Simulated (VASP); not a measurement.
# Ti3InC (Pm-3m) in VASP: a series of runs

The runs below take Ti3InC through single point, with r2SCAN.

All numbers are computed with VASP 6.6.1; they aren't measurements. Logs are shortened: lines on timing, memory, paths and dates and some standing lists are left out, and cuts for length are marked.

**1. The cell of the first run**

It takes space group Pm-3m (No. 221, cubic). The conventional cell has a = 4.059 Å, b = 4.059 Å, c = 4.059 Å, α = 90.00°, β = 90.00°, γ = 90.00°. Ti (site symmetry 4/mmm) has 2 C at 2.03 Å within 2.7 Å. Within 3.8 Å of In (site symmetry m-3m) lie 12 Ti at 2.87 Å and 8 C at 3.52 Å. Within 2.7 Å of C (site symmetry m-3m) lie 6 Ti at 2.03 Å.

**2. Single point, r2SCAN**

The input, POSCAR:

```
Ti3InC
1.0
    4.0588702929      0.0000000000      0.0000000000
    0.0000000000      4.0588702929      0.0000000000
    0.0000000000      0.0000000000      4.0588702929
Ti In C
3 1 1
Direct
    0.5000000000      0.5000000000      0.0000000000
    0.5000000000      0.0000000000      0.5000000000
    0.0000000000      0.5000000000      0.5000000000
    0.0000000000      0.0000000000      0.0000000000
    0.5000000000      0.5000000000      0.5000000000
```

The input, INCAR.step1:

```
SYSTEM = Ti3InC
ALGO     = Normal         ! electronic algorithm
EDIFF    = 1E-4           ! SCF threshold, eV
ENCUT    = 520            ! plane-wave cutoff, eV
GGA      = PE             ! functional
ISMEAR   = 1              ! smearing method
LASPH    = .True.         ! aspherical terms in the spheres
LCHARG   = .False.        ! write CHGCAR
LREAL    = .False.        ! projectors in reciprocal space
LWAVE    = .True.         ! write WAVECAR
NBANDS   = 34             ! bands
NELM     = 100            ! most SCF steps
PREC     = Accurate       ! precision mode
SIGMA    = 0.05           ! smearing width, eV
```

The input, INCAR.step2:

```
SYSTEM = Ti3InC
ALGO     = Normal         ! electronic algorithm
EDIFF    = 1E-6           ! SCF threshold, eV
ENCUT    = 520            ! plane-wave cutoff, eV
ISIF     = 2              ! what is computed and relaxed
ISMEAR   = 1              ! smearing method
ISTART   = 1            
LASPH    = .True.         ! aspherical terms in the spheres
LCHARG   = .True.         ! write CHGCAR
LELF     = .True.         ! ELF
LMIXTAU  = .True.       
LREAL    = .False.        ! projectors in reciprocal space
LVHAR    = .True.       
LWAVE    = .False.        ! write WAVECAR
METAGGA  = R2SCAN         ! meta-GGA
NBANDS   = 34             ! bands
NELM     = 100            ! most SCF steps
PREC     = Accurate       ! precision mode
SIGMA    = 0.05           ! smearing width, eV
```

The input, KPOINTS:

```
k-points
0
Gamma
  6 6 6
  0 0 0
```

Potentials or basis: VASP PAW PBE potentials, release 64 (Ti_sv, In_d, C).

On the command line:

```
$ cat potpaw_PBE.64/Ti_sv/POTCAR potpaw_PBE.64/In_d/POTCAR potpaw_PBE.64/C/POTCAR > POTCAR
$ cp INCAR.step1 INCAR
$ mpirun -np 1 vasp_std > vasp.out
$ cp INCAR.step2 INCAR
$ mpirun -np 1 vasp_std > vasp.out
```

OUTCAR:

```text
SYSTEM = Ti3InC
   EDIFF = 1E-6
   ENCUT = 520
   ISIF = 2
   ISMEAR = 1
   ISTART = 1
   LASPH = .True.
   LREAL = .False.
   METAGGA = R2SCAN
   NELM = 100
   PREC = Accurate

 ion  position               nearest neighbor table
   1  0.500  0.500  0.000-   5 2.03   5 2.03   4 2.87   2 2.87   2 2.87   3 2.87   3 2.87   2 2.87
                             4 2.87   2 2.87   3 2.87   4 2.87   3 2.87   4 2.87
   2  0.500  0.000  0.500-   5 2.03   5 2.03   4 2.87   1 2.87   1 2.87   4 2.87   1 2.87   3 2.87
                             3 2.87   1 2.87   3 2.87   4 2.87   4 2.87   3 2.87
   3  0.000  0.500  0.500-   5 2.03   5 2.03   4 2.87   1 2.87   1 2.87   4 2.87   2 2.87   4 2.87
                             4 2.87   1 2.87   2 2.87   2 2.87   1 2.87   2 2.87
   4  0.000  0.000  0.000-   1 2.87   2 2.87   3 2.87   2 2.87   3 2.87   1 2.87   3 2.87   3 2.87
                             1 2.87   2 2.87   2 2.87   1 2.87
   5  0.500  0.500  0.500-   1 2.03   2 2.03   3 2.03   1 2.03   2 2.03   3 2.03

  LATTYP: Found a simple cubic cell.
 ALAT       =     4.0588702929

  Lattice vectors:

 A1 = (   4.0588702929,   0.0000000000,   0.0000000000)
 A2 = (   0.0000000000,   4.0588702929,   0.0000000000)
 A3 = (   0.0000000000,   0.0000000000,   4.0588702929)

Analysis of symmetry for initial positions (statically):
=====================================================================
 Subroutine PRICEL returns:
 Original cell was already a primitive cell.

 Routine SETGRP: Setting up the symmetry group for a
 simple cubic supercell.

 Subroutine GETGRP returns: Found 48 space group operations
 (whereof 48 operations were pure point group operations)
 out of a pool of 48 trial point group operations.

The static configuration has the point symmetry O_h .

Analysis of symmetry for dynamics (positions and initial velocities):
=====================================================================
 Subroutine PRICEL returns:
 Original cell was already a primitive cell.

 Routine SETGRP: Setting up the symmetry group for a
 simple cubic supercell.

 Subroutine GETGRP returns: Found 48 space group operations
 (whereof 48 operations were pure point group operations)
 out of a pool of 48 trial point group operations.

The dynamic configuration has the point symmetry O_h .

 Subroutine INISYM returns: Found 48 space group operations
 (whereof 48 operations are pure point group operations),
 and found     1 'primitive' translations

----------------------------------------------------------------------------------------

[... 96 lines left out ...]
   NSW    =      0    number of steps for IOM
   IBRION =     -1    ionic relax: 0-MD 1-quasi-New 2-CG
   NFREE  =      0    steps in history (QN), initial steepest desc. (CG)
   ISIF   =      2    stress and relaxation
   ISYM   =      2    0-nonsym 1-usesym 2-fastsym
   POTIM  = 0.5000    time-step for ionic-motion
   TEBEG  =    0.0;   TEEND  =   0.0 temperature during run
   PSTRESS=    0.0 pullay stress
   NELECT =      53.0000    total number of electrons
   NUPDOWN=      -1.0000    fix difference up-down
   EMIN   =  10.00;   EMAX   =-10.00  energy-range for DOS
   EFERMI =   0.00;   METHOD = LEGACY
   ISMEAR =     1;   SIGMA  =   0.05  broadening in eV -4-tet -1-fermi 0-gaus
   EFERMI_NEDOS =   21; number of points for ismear=-14 and -15
   IALGO  =     38    algorithm
   IMIX   =      4    mixing-type and parameters
     AMIX     =   0.40;   BMIX     =  1.00
     AMIX_MAG =   1.60;   BMIX_MAG =  1.00
  volume/ion in A,a.u.               =      13.37        90.25
  Fermi-wavevector in a.u.,A,eV,Ry     =   1.515055  2.863038 31.230682  2.295390
  Thomas-Fermi vector in A             =   2.624630
   LORBIT       =      0    0 simple, 1 ext, 2 COOP (PROOUT), +10 PAW based schemes
   METAGGA = R2SCAN    functional components
   LHFCALC =     F    Hartree Fock is set to
   AEXX    =    0.0000 exact exchange contribution
   IVDW    =     0    specifies the selected vdW correction
   LEPSILON=     F    determine dielectric tensor
   LRPA    =     F    only Hartree local field effects (RPA)
 non-spin polarized calculation
 Methfessel and Paxton  Order N= 1 SIGMA  =   0.05
  energy-cutoff  :      520.00
  volume of cell :       66.87
 maximum number of plane-waves:      1856
   NGX = 15   NGY = 15   NGZ = 15

 number of electron      53.0000001 magnetization

 Free energy of the ion-electron system (eV)
  ---------------------------------------------------
  ext. energy  EPLUGINS =         0.00000000
  ---------------------------------------------------
  free energy    TOTEN  =       -73.93860533 eV

  energy without entropy =      -73.93782871  energy(sigma->0) =      -73.93834646

 E-fermi :  11.0079     XC(G=0): -13.4354

 val. band max:       10.9847147162   @ k =   0.5000   0.3333   0.1667
 cond. band min:      11.0213475102   @ k =   0.3333   0.3333   0.3333
 fundamental gap:      0.0366327940
 Fermi energy:        11.0078988493

 k-point     1 :       0.0000    0.0000    0.0000
  band No.  band energies     occupation
      1     -48.2258      2.00000
      2     -48.0620      2.00000
      3     -48.0620      2.00000
      4     -23.7244      2.00000
      5     -23.7244      2.00000
      6     -23.7244      2.00000
[... 729 lines left out ...]
     33      13.2700      0.00000
     34      14.6007      0.00000

------------------------ aborting loop because EDIFF is reached ----------------------------------------

  FORCE on cell =-STRESS in cart. coord.  units (eV):
  Direction    XX          YY          ZZ          XY          YZ          ZX
  --------------------------------------------------------------------------------------
  -------------------------------------------------------------------------------------
  Total       10.8381984     10.8381984     10.8381984      0.0000000     -0.0000000      0.0000000
  in kB      259.6881674    259.6881674    259.6881674      0.0000000     -0.0000000      0.0000000
  external PRESSURE =     259.6881674 kB  Pullay stress =       0.0000000 kB

 VOLUME and BASIS-vectors are now :
 -----------------------------------------------------------------------------
  energy-cutoff  :      520.00
  volume of cell :       66.87
      direct lattice vectors                 reciprocal lattice vectors
     4.058870293  0.000000000  0.000000000     0.246373973  0.000000000  0.000000000
     0.000000000  4.058870293  0.000000000     0.000000000  0.246373973  0.000000000
     0.000000000  0.000000000  4.058870293     0.000000000  0.000000000  0.246373973

 POSITION                                       TOTAL-FORCE (eV/Angst)
 -----------------------------------------------------------------------------------
      2.02944      2.02944      0.00000         0.000000      0.000000      0.000000
      2.02944      0.00000      2.02944         0.000000      0.000000      0.000000
      0.00000      2.02944      2.02944         0.000000      0.000000      0.000000
      0.00000      0.00000      0.00000         0.000000      0.000000      0.000000
      2.02944      2.02944      2.02944         0.000000      0.000000      0.000000
 -----------------------------------------------------------------------------------
    total drift:                                0.000000      0.000000     -0.000000

  FREE ENERGIE OF THE ION-ELECTRON SYSTEM (eV)
  ---------------------------------------------------
  free  energy   TOTEN  =       -73.9386053290 eV

  energy  without entropy=      -73.9378287074  energy(sigma->0) =      -73.93834646
```

OSZICAR.step1:

```text
N       E                     dE             d eps       ncg     rms          rms(c)
DAV:   1     0.667930445467E+03    0.66793E+03   -0.25976E+04  1360   0.208E+03
DAV:   2     0.461617069404E+02   -0.62177E+03   -0.61038E+03  1362   0.579E+02
DAV:   3    -0.367582606096E+02   -0.82920E+02   -0.81291E+02  2022   0.196E+02
DAV:   4    -0.462452454630E+02   -0.94870E+01   -0.94348E+01  2200   0.574E+01
DAV:   5    -0.467532328490E+02   -0.50799E+00   -0.50772E+00  1890   0.116E+01    0.267E+01
DAV:   6    -0.372303777869E+02    0.95229E+01   -0.59765E+01  1904   0.505E+01    0.744E+00
DAV:   7    -0.373379162109E+02   -0.10754E+00   -0.45266E+00  1900   0.125E+01    0.478E+00
DAV:   8    -0.373451263828E+02   -0.72102E-02   -0.61546E-01  1966   0.406E+00    0.206E+00
DAV:   9    -0.373476639742E+02   -0.25376E-02   -0.21232E-01  1954   0.233E+00    0.773E-01
DAV:  10    -0.373442914169E+02    0.33726E-02   -0.65310E-02  1878   0.158E+00    0.165E-01
DAV:  11    -0.373447448171E+02   -0.45340E-03   -0.21446E-03  1704   0.348E-01    0.668E-02
DAV:  12    -0.373446835967E+02    0.61220E-04   -0.34139E-04  1314   0.143E-01
   1 F= -.37344684E+02 E0= -.37344228E+02  d E =-.136563E-02
```

Run time: 83 s. Hardware: 1 thread of Intel Xeon 6975P-C (Granite Rapids), shared host; peak memory 0.2 GiB.

Results:

| Property | Result |
| --- | --- |
| Free energy | -73.9386 eV |
| Pressure | 26.0 GPa |
| Band gap on the k mesh | zero (an odd number of electrons rules out a gap without spin polarisation) |

Levels at points of the mesh, in eV from the Fermi level:
| k point | band 25 | band 26 | band 27 | band 28 | band 29 | band 30 |
| --- | --- | --- | --- | --- | --- | --- |
| (0.00, 0.00, 0.00) | -1.67 | -1.67 | -1.67 | 1.76 | 1.76 | 1.76 |
| (0.50, 0.00, 0.00) | -1.97 | -1.36 | -0.42 | 0.61 | 1.13 | 1.63 |
| (0.50, 0.50, 0.00) | -2.07 | 0.23 | 0.23 | 0.37 | 0.37 | 1.46 |
| (0.50, 0.50, 0.50) | -2.08 | 0.43 | 0.43 | 0.43 | 0.45 | 0.45 |

Caveat: the cell stands under pressure; the PAW data sets were made with another functional, which shifts forces and pressure a little; spin-orbit coupling is left out, which moves the levels of the heavy elements.

(Continued in part 2 of 2.)
